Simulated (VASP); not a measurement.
# SmAu (Pm-3m) in VASP: notebook

SmAu is run at these levels: PBEsol; tasks: single point.

Everything below comes from runs of VASP 6.6.1. Logs are shortened: lines on timing, memory, paths and dates and some standing lists are left out, and cuts for length are marked.

### 1 The cell of the first run

Symmetry: Pm-3m, No. 221, cubic system. The conventional cell has a = 3.669 Å, b = 3.669 Å, c = 3.669 Å, α = 90.00°, β = 90.00°, γ = 90.00°. Sm (site symmetry m-3m) has 8 Au at 3.18 Å and 6 Sm at 3.67 Å within 4.2 Å. Au (site symmetry m-3m) has 8 Sm at 3.18 Å and 6 Au at 3.67 Å within 4.2 Å.

### 2 Single point, PBEsol, collinear spin, ferromagnetic start

File INCAR:

```
  PREC = Accurate
  ENCUT = 600
  EDIFF = 1E-6
  ISMEAR = -1
  SIGMA = 0.05
  LREAL = False
  LASPH = True
  NELM = 200
  ALGO = Normal
  ISIF = 2
  LWAVE = False
  LCHARG = False
  ISPIN = 2
  MAGMOM = 5 0
  LORBIT = 11
  LMAXMIX = 6
  GGA = PS
  NBANDS = 24
  GGA_COMPAT = False
```

File KPOINTS:

```
regular mesh
0
Gamma
  6 6 6
```

File POSCAR:

```
SmAu
1.0
    3.6686502012      0.0000000000      0.0000000000
    0.0000000000      3.6686502012      0.0000000000
    0.0000000000      0.0000000000      3.6686502012
Sm Au
1 1
Direct
    0.5000000000      0.5000000000      0.5000000000
    0.0000000000      0.0000000000      0.0000000000
```

Potentials or basis: VASP PAW PBE potentials, release 64 (Sm, Au).

Command:

```sh
cat potpaw_PBE.64/Sm/POTCAR potpaw_PBE.64/Au/POTCAR > POTCAR
mpirun -np 1 vasp_std > vasp.out
```

OUTCAR:

```text
PREC = Accurate
   ENCUT = 600
   EDIFF = 1E-6
   ISMEAR = -1
   LREAL = False
   LASPH = True
   NELM = 200
   ISIF = 2
   ISPIN = 2
   LORBIT = 11
   GGA = PS

 ion  position               nearest neighbor table
   1  0.500  0.500  0.500-   2 3.18   2 3.18   2 3.18   2 3.18   2 3.18   2 3.18   2 3.18   2 3.18

   2  0.000  0.000  0.000-   1 3.18   1 3.18   1 3.18   1 3.18   1 3.18   1 3.18   1 3.18   1 3.18

  LATTYP: Found a simple cubic cell.
 ALAT       =     3.6686502012

  Lattice vectors:

 A1 = (   3.6686502012,   0.0000000000,   0.0000000000)
 A2 = (   0.0000000000,   3.6686502012,   0.0000000000)
 A3 = (   0.0000000000,   0.0000000000,   3.6686502012)

Analysis of symmetry for initial positions (statically):
=====================================================================
 Subroutine PRICEL returns:
 Original cell was already a primitive cell.

 Routine SETGRP: Setting up the symmetry group for a
 simple cubic supercell.

 Subroutine GETGRP returns: Found 48 space group operations
 (whereof 48 operations were pure point group operations)
 out of a pool of 48 trial point group operations.

The static configuration has the point symmetry O_h .

Analysis of symmetry for dynamics (positions and initial velocities):
=====================================================================
 Subroutine PRICEL returns:
 Original cell was already a primitive cell.

 Routine SETGRP: Setting up the symmetry group for a
 simple cubic supercell.

 Subroutine GETGRP returns: Found 48 space group operations
 (whereof 48 operations were pure point group operations)
 out of a pool of 48 trial point group operations.

The dynamic configuration has the point symmetry O_h .

Analysis of structural, dynamic, and magnetic symmetry:
=====================================================================
 Subroutine PRICEL returns:
 Original cell was already a primitive cell.

 Routine SETGRP: Setting up the symmetry group for a
 simple cubic supercell.

 Subroutine GETGRP returns: Found 48 space group operations
 (whereof 48 operations were pure point group operations)
 out of a pool of 48 trial point group operations.

The overall configuration has the point symmetry O_h .

 Subroutine INISYM returns: Found 48 space group operations
 (whereof 48 operations are pure point group operations),
 and found     1 'primitive' translations

[... 110 lines left out ...]
  volume/ion in A,a.u.               =      24.69       166.60
  Fermi-wavevector in a.u.,A,eV,Ry     =   1.338720  2.529814 24.383973  1.792171
  Thomas-Fermi vector in A             =   2.467168
   LORBIT       =     11    0 simple, 1 ext, 2 COOP (PROOUT), +10 PAW based schemes
   GGA     = PS    functional components
   LHFCALC =     F    Hartree Fock is set to
   AEXX    =    0.0000 exact exchange contribution
   IVDW    =     0    specifies the selected vdW correction
   LEPSILON=     F    determine dielectric tensor
   LRPA    =     F    only Hartree local field effects (RPA)
 spin polarized calculation
  energy-cutoff  :      600.00
  volume of cell :       49.38
 maximum number of plane-waves:      1664
 NGX is ok and might be reduce to    30
   NGX = 15   NGY = 15   NGZ = 15

 number of electron      26.9999996 magnetization       6.0822655

 Free energy of the ion-electron system (eV)
  ---------------------------------------------------
  ext. energy  EPLUGINS =         0.00000000
  ---------------------------------------------------
  free energy    TOTEN  =       -15.07942777 eV

  energy without entropy =      -14.99330457  energy(sigma->0) =      -15.03636617

 E-fermi :   5.3930     XC(G=0): -11.1161

 val. band max:        5.3909391940   @ k =   0.5000   0.1667   0.0000
 cond. band min:       5.3938469206   @ k =   0.5000   0.3333   0.3333
 fundamental gap:      0.0029077265
 Fermi energy:         5.3929634564

 spin component 1

 k-point     1 :       0.0000    0.0000    0.0000
  band No.  band energies     occupation
      1     -34.5923      1.00000
      2     -14.0077      1.00000
      3     -14.0077      1.00000
      4     -14.0077      1.00000
      5      -1.6258      1.00000
      6       0.0156      1.00000
[... 529 lines left out ...]
     23      13.1223      0.00000
     24      13.1223      0.00000
 Fermi energy:         5.3929634564

 spin component 2

 k-point     1 :       0.0000    0.0000    0.0000
  band No.  band energies     occupation
      1     -32.0136      1.00000
      2     -12.0671      1.00000
      3     -12.0671      1.00000
      4     -12.0671      1.00000
      5      -1.2198      1.00000
      6       0.1468      1.00000
[... 529 lines left out ...]
     23      14.0894      0.00000
     24      14.0894      0.00000

------------------------ aborting loop because EDIFF is reached ----------------------------------------

  FORCE on cell =-STRESS in cart. coord.  units (eV):
  Direction    XX          YY          ZZ          XY          YZ          ZX
  --------------------------------------------------------------------------------------
  -------------------------------------------------------------------------------------
  Total       -0.4244130     -0.4244130     -0.4244130      0.0000000      0.0000000      0.0000000
  in kB      -13.7714730    -13.7714730    -13.7714730      0.0000000      0.0000000      0.0000000
  external PRESSURE =     -13.7714730 kB  Pullay stress =       0.0000000 kB

 VOLUME and BASIS-vectors are now :
 -----------------------------------------------------------------------------
  energy-cutoff  :      600.00
  volume of cell :       49.38
      direct lattice vectors                 reciprocal lattice vectors
     3.668650201  0.000000000  0.000000000     0.272579817  0.000000000  0.000000000
     0.000000000  3.668650201  0.000000000     0.000000000  0.272579817  0.000000000
     0.000000000  0.000000000  3.668650201     0.000000000  0.000000000  0.272579817

 POSITION                                       TOTAL-FORCE (eV/Angst)
 -----------------------------------------------------------------------------------
      1.83433      1.83433      1.83433         0.000000      0.000000      0.000000
      0.00000      0.00000      0.00000         0.000000      0.000000      0.000000
 -----------------------------------------------------------------------------------
    total drift:                                0.000000      0.000000      0.000000

  FREE ENERGIE OF THE ION-ELECTRON SYSTEM (eV)
  ---------------------------------------------------
  free  energy   TOTEN  =       -15.0794277671 eV

  energy  without entropy=      -14.9933045658  energy(sigma->0) =      -15.03636617

 total charge

# of ion       s       p       d       f       tot
--------------------------------------------------
    1        2.047   5.628   0.391   5.522  13.588
    2        0.777   0.261   8.659   0.000   9.696
--------------------------------------------------
tot          2.823   5.889   9.050   5.522  23.285

 magnetization (x)

# of ion       s       p       d       f       tot
--------------------------------------------------
    1       -0.003  -0.070   0.106   5.487   5.520
    2       -0.011   0.058   0.004   0.000   0.051
--------------------------------------------------
tot         -0.014  -0.012   0.110   5.487   5.571
```

OSZICAR:

```text
N       E                     dE             d eps       ncg     rms          rms(c)
DAV:   1     0.170752658115E+03    0.17075E+03   -0.11172E+04  2712   0.521E+03
DAV:   2     0.768335847381E+01   -0.16307E+03   -0.14024E+03  2840   0.424E+02
[... 12 lines left out ...]
DAV:  15    -0.150796083186E+02    0.30206E-02   -0.27332E-03  3352   0.991E-01    0.974E-01
DAV:  16    -0.150794650463E+02    0.14327E-03   -0.29113E-04  3192   0.337E-01    0.525E-01
DAV:  17    -0.150794420436E+02    0.23003E-04   -0.18745E-04  2848   0.289E-01    0.171E-01
DAV:  18    -0.150794294222E+02    0.12621E-04   -0.49520E-05  3280   0.140E-01    0.103E-01
DAV:  19    -0.150794287187E+02    0.70349E-06   -0.13669E-05  2848   0.892E-02    0.574E-02
DAV:  20    -0.150794277671E+02    0.95158E-06   -0.25799E-06  2272   0.260E-02
   1 F= -.15079428E+02 E0= -.15036366E+02  d E =-.861232E-01  mag=     6.0841
```

stdout:

```text
POSCAR found type information on POSCAR SmAu
 POSCAR found :  2 types and       2 ions
 scaLAPACK will be used
 -----------------------------------------------------------------------------
|                                                                             |
|                                                                             |
|     You enforced a specific xc type in the INCAR file but a different       |
|     I HOPE YOU KNOW WHAT YOU ARE DOING!                                     |
|                                                                             |
 -----------------------------------------------------------------------------

 LDA part: xc-table for (Slater+PW92), standard interpolation
 POSCAR, INCAR and KPOINTS ok, starting setup
 FFT: planning ... GRIDC
 FFT: planning ... GRID_SOFT
 FFT: planning ... GRID
 WAVECAR not read
 entering main loop
```

Run time: 96 s. Hardware: 1 thread of AMD EPYC 7R13 (Zen 3), shared host; peak memory 0.2 GiB.

What came out:

```
Free energy                                           : -15.0794 eV
Pressure                                              : -1.4 GPa
Net moment                                            : 6.08 μB per cell
Site moments                                          : Sm +5.52; Au +0.05 μB
Valence electrons inside the program's atomic spheres : Sm 13.59; Au 9.70
```

Caveat: the magnetic or orbital state may not be the lowest; the PAW data sets were made with another functional, which shifts forces and pressure a little; spin-orbit coupling is left out, which moves the levels of the heavy elements; semilocal functionals describe open f shells poorly, which spoils levels, moments and volumes. The state reached can hang on the start; a lower one may exist.

### 3 Single point, PBEsol, collinear spin, ferromagnetic start

This run uses another cell than the first one, of 25.64 Å³/atom.

File INCAR:

```
PREC = Accurate
ENCUT = 600
EDIFF = 1E-6
ISMEAR = -1
SIGMA = 0.05
LREAL = False
LASPH = True
NELM = 200
ALGO = Normal
ISIF = 2
LWAVE = False
LCHARG = True
ISPIN = 2
MAGMOM = 5 0
LORBIT = 11
LMAXMIX = 6
GGA = PS
LELF = True
LVHAR = True
NBANDS = 24
GGA_COMPAT = False
```

KPOINTS is that of step 2.

File POSCAR:

```
SmAu
1.0
    3.7150937417      0.0000000000      0.0000000000
    0.0000000000      3.7150937417      0.0000000000
    0.0000000000      0.0000000000      3.7150937417
Sm Au
1 1
Direct
    0.5000000000      0.5000000000      0.5000000000
    0.0000000000      0.0000000000      0.0000000000
```

Potentials or basis: VASP PAW PBE potentials, release 64 (Sm, Au).

Command:

```sh
cat potpaw_PBE.64/Sm/POTCAR potpaw_PBE.64/Au/POTCAR > POTCAR
mpirun -np 1 vasp_std > vasp.out
```

OUTCAR:

```text
PREC = Accurate
   ENCUT = 600
   EDIFF = 1E-6
   ISMEAR = -1
   LREAL = False
   LASPH = True
   NELM = 200
   ISIF = 2
   ISPIN = 2
   LORBIT = 11
   GGA = PS

 ion  position               nearest neighbor table
   1  0.500  0.500  0.500-   2 3.22   2 3.22   2 3.22   2 3.22   2 3.22   2 3.22   2 3.22   2 3.22

   2  0.000  0.000  0.000-   1 3.22   1 3.22   1 3.22   1 3.22   1 3.22   1 3.22   1 3.22   1 3.22

  LATTYP: Found a simple cubic cell.
 ALAT       =     3.7150937417

  Lattice vectors:

 A1 = (   3.7150937417,   0.0000000000,   0.0000000000)
 A2 = (   0.0000000000,   3.7150937417,   0.0000000000)
 A3 = (   0.0000000000,   0.0000000000,   3.7150937417)

Analysis of symmetry for initial positions (statically):
=====================================================================
 Subroutine PRICEL returns:
 Original cell was already a primitive cell.

[... 734 lines left out ...]
      3     -12.4218      1.00000
      4     -12.4218      1.00000
      5      -1.3793      1.00000
      6       0.0099      1.00000
[... 529 lines left out ...]
     23      13.4341      0.00000
     24      13.4341      0.00000

------------------------ aborting loop because EDIFF is reached ----------------------------------------

  FORCE on cell =-STRESS in cart. coord.  units (eV):
  Direction    XX          YY          ZZ          XY          YZ          ZX
  --------------------------------------------------------------------------------------
  -------------------------------------------------------------------------------------
  Total       -1.0679024     -1.0679024     -1.0679024     -0.0000000      0.0000000     -0.0000000
  in kB      -33.3682025    -33.3682025    -33.3682025     -0.0000000      0.0000000     -0.0000000
  external PRESSURE =     -33.3682025 kB  Pullay stress =       0.0000000 kB

 VOLUME and BASIS-vectors are now :
 -----------------------------------------------------------------------------
  energy-cutoff  :      600.00
  volume of cell :       51.28
      direct lattice vectors                 reciprocal lattice vectors
     3.715093742  0.000000000  0.000000000     0.269172212  0.000000000  0.000000000
     0.000000000  3.715093742  0.000000000     0.000000000  0.269172212  0.000000000
     0.000000000  0.000000000  3.715093742     0.000000000  0.000000000  0.269172212

 POSITION                                       TOTAL-FORCE (eV/Angst)
 -----------------------------------------------------------------------------------
      1.85755      1.85755      1.85755         0.000000      0.000000      0.000000
      0.00000      0.00000      0.00000         0.000000      0.000000      0.000000
 -----------------------------------------------------------------------------------
    total drift:                                0.000000      0.000000      0.000000

  FREE ENERGIE OF THE ION-ELECTRON SYSTEM (eV)
  ---------------------------------------------------
  free  energy   TOTEN  =       -15.0510259008 eV

  energy  without entropy=      -14.9625972646  energy(sigma->0) =      -15.00681158

 total charge

# of ion       s       p       d       f       tot
--------------------------------------------------
    1        2.045   5.628   0.365   5.531  13.570
    2        0.767   0.245   8.661   0.000   9.673
--------------------------------------------------
tot          2.812   5.873   9.026   5.531  23.242

 magnetization (x)

# of ion       s       p       d       f       tot
--------------------------------------------------
    1       -0.004  -0.071   0.104   5.500   5.529
    2       -0.011   0.057   0.003   0.000   0.048
--------------------------------------------------
tot         -0.015  -0.015   0.106   5.500   5.577
```

Wall time 71 s (1 thread of AMD EPYC 7R13 (Zen 3), shared host); peak memory 0.2 GiB.

Results:

| Property | Result |
| --- | --- |
| Free energy | -15.0510 eV |
| Pressure | -3.3 GPa |
| Net moment | 6.10 μB per cell |
| Site moments | Sm +5.53; Au +0.05 μB |
| Valence electrons inside the program's atomic spheres | Sm 13.57; Au 9.67 |

Caveat: the magnetic or orbital state may not be the lowest; the cell stands under tension; the PAW data sets were made with another functional, which shifts forces and pressure a little; spin-orbit coupling is left out, which moves the levels of the heavy elements; semilocal functionals describe open f shells poorly, which spoils levels, moments and volumes.
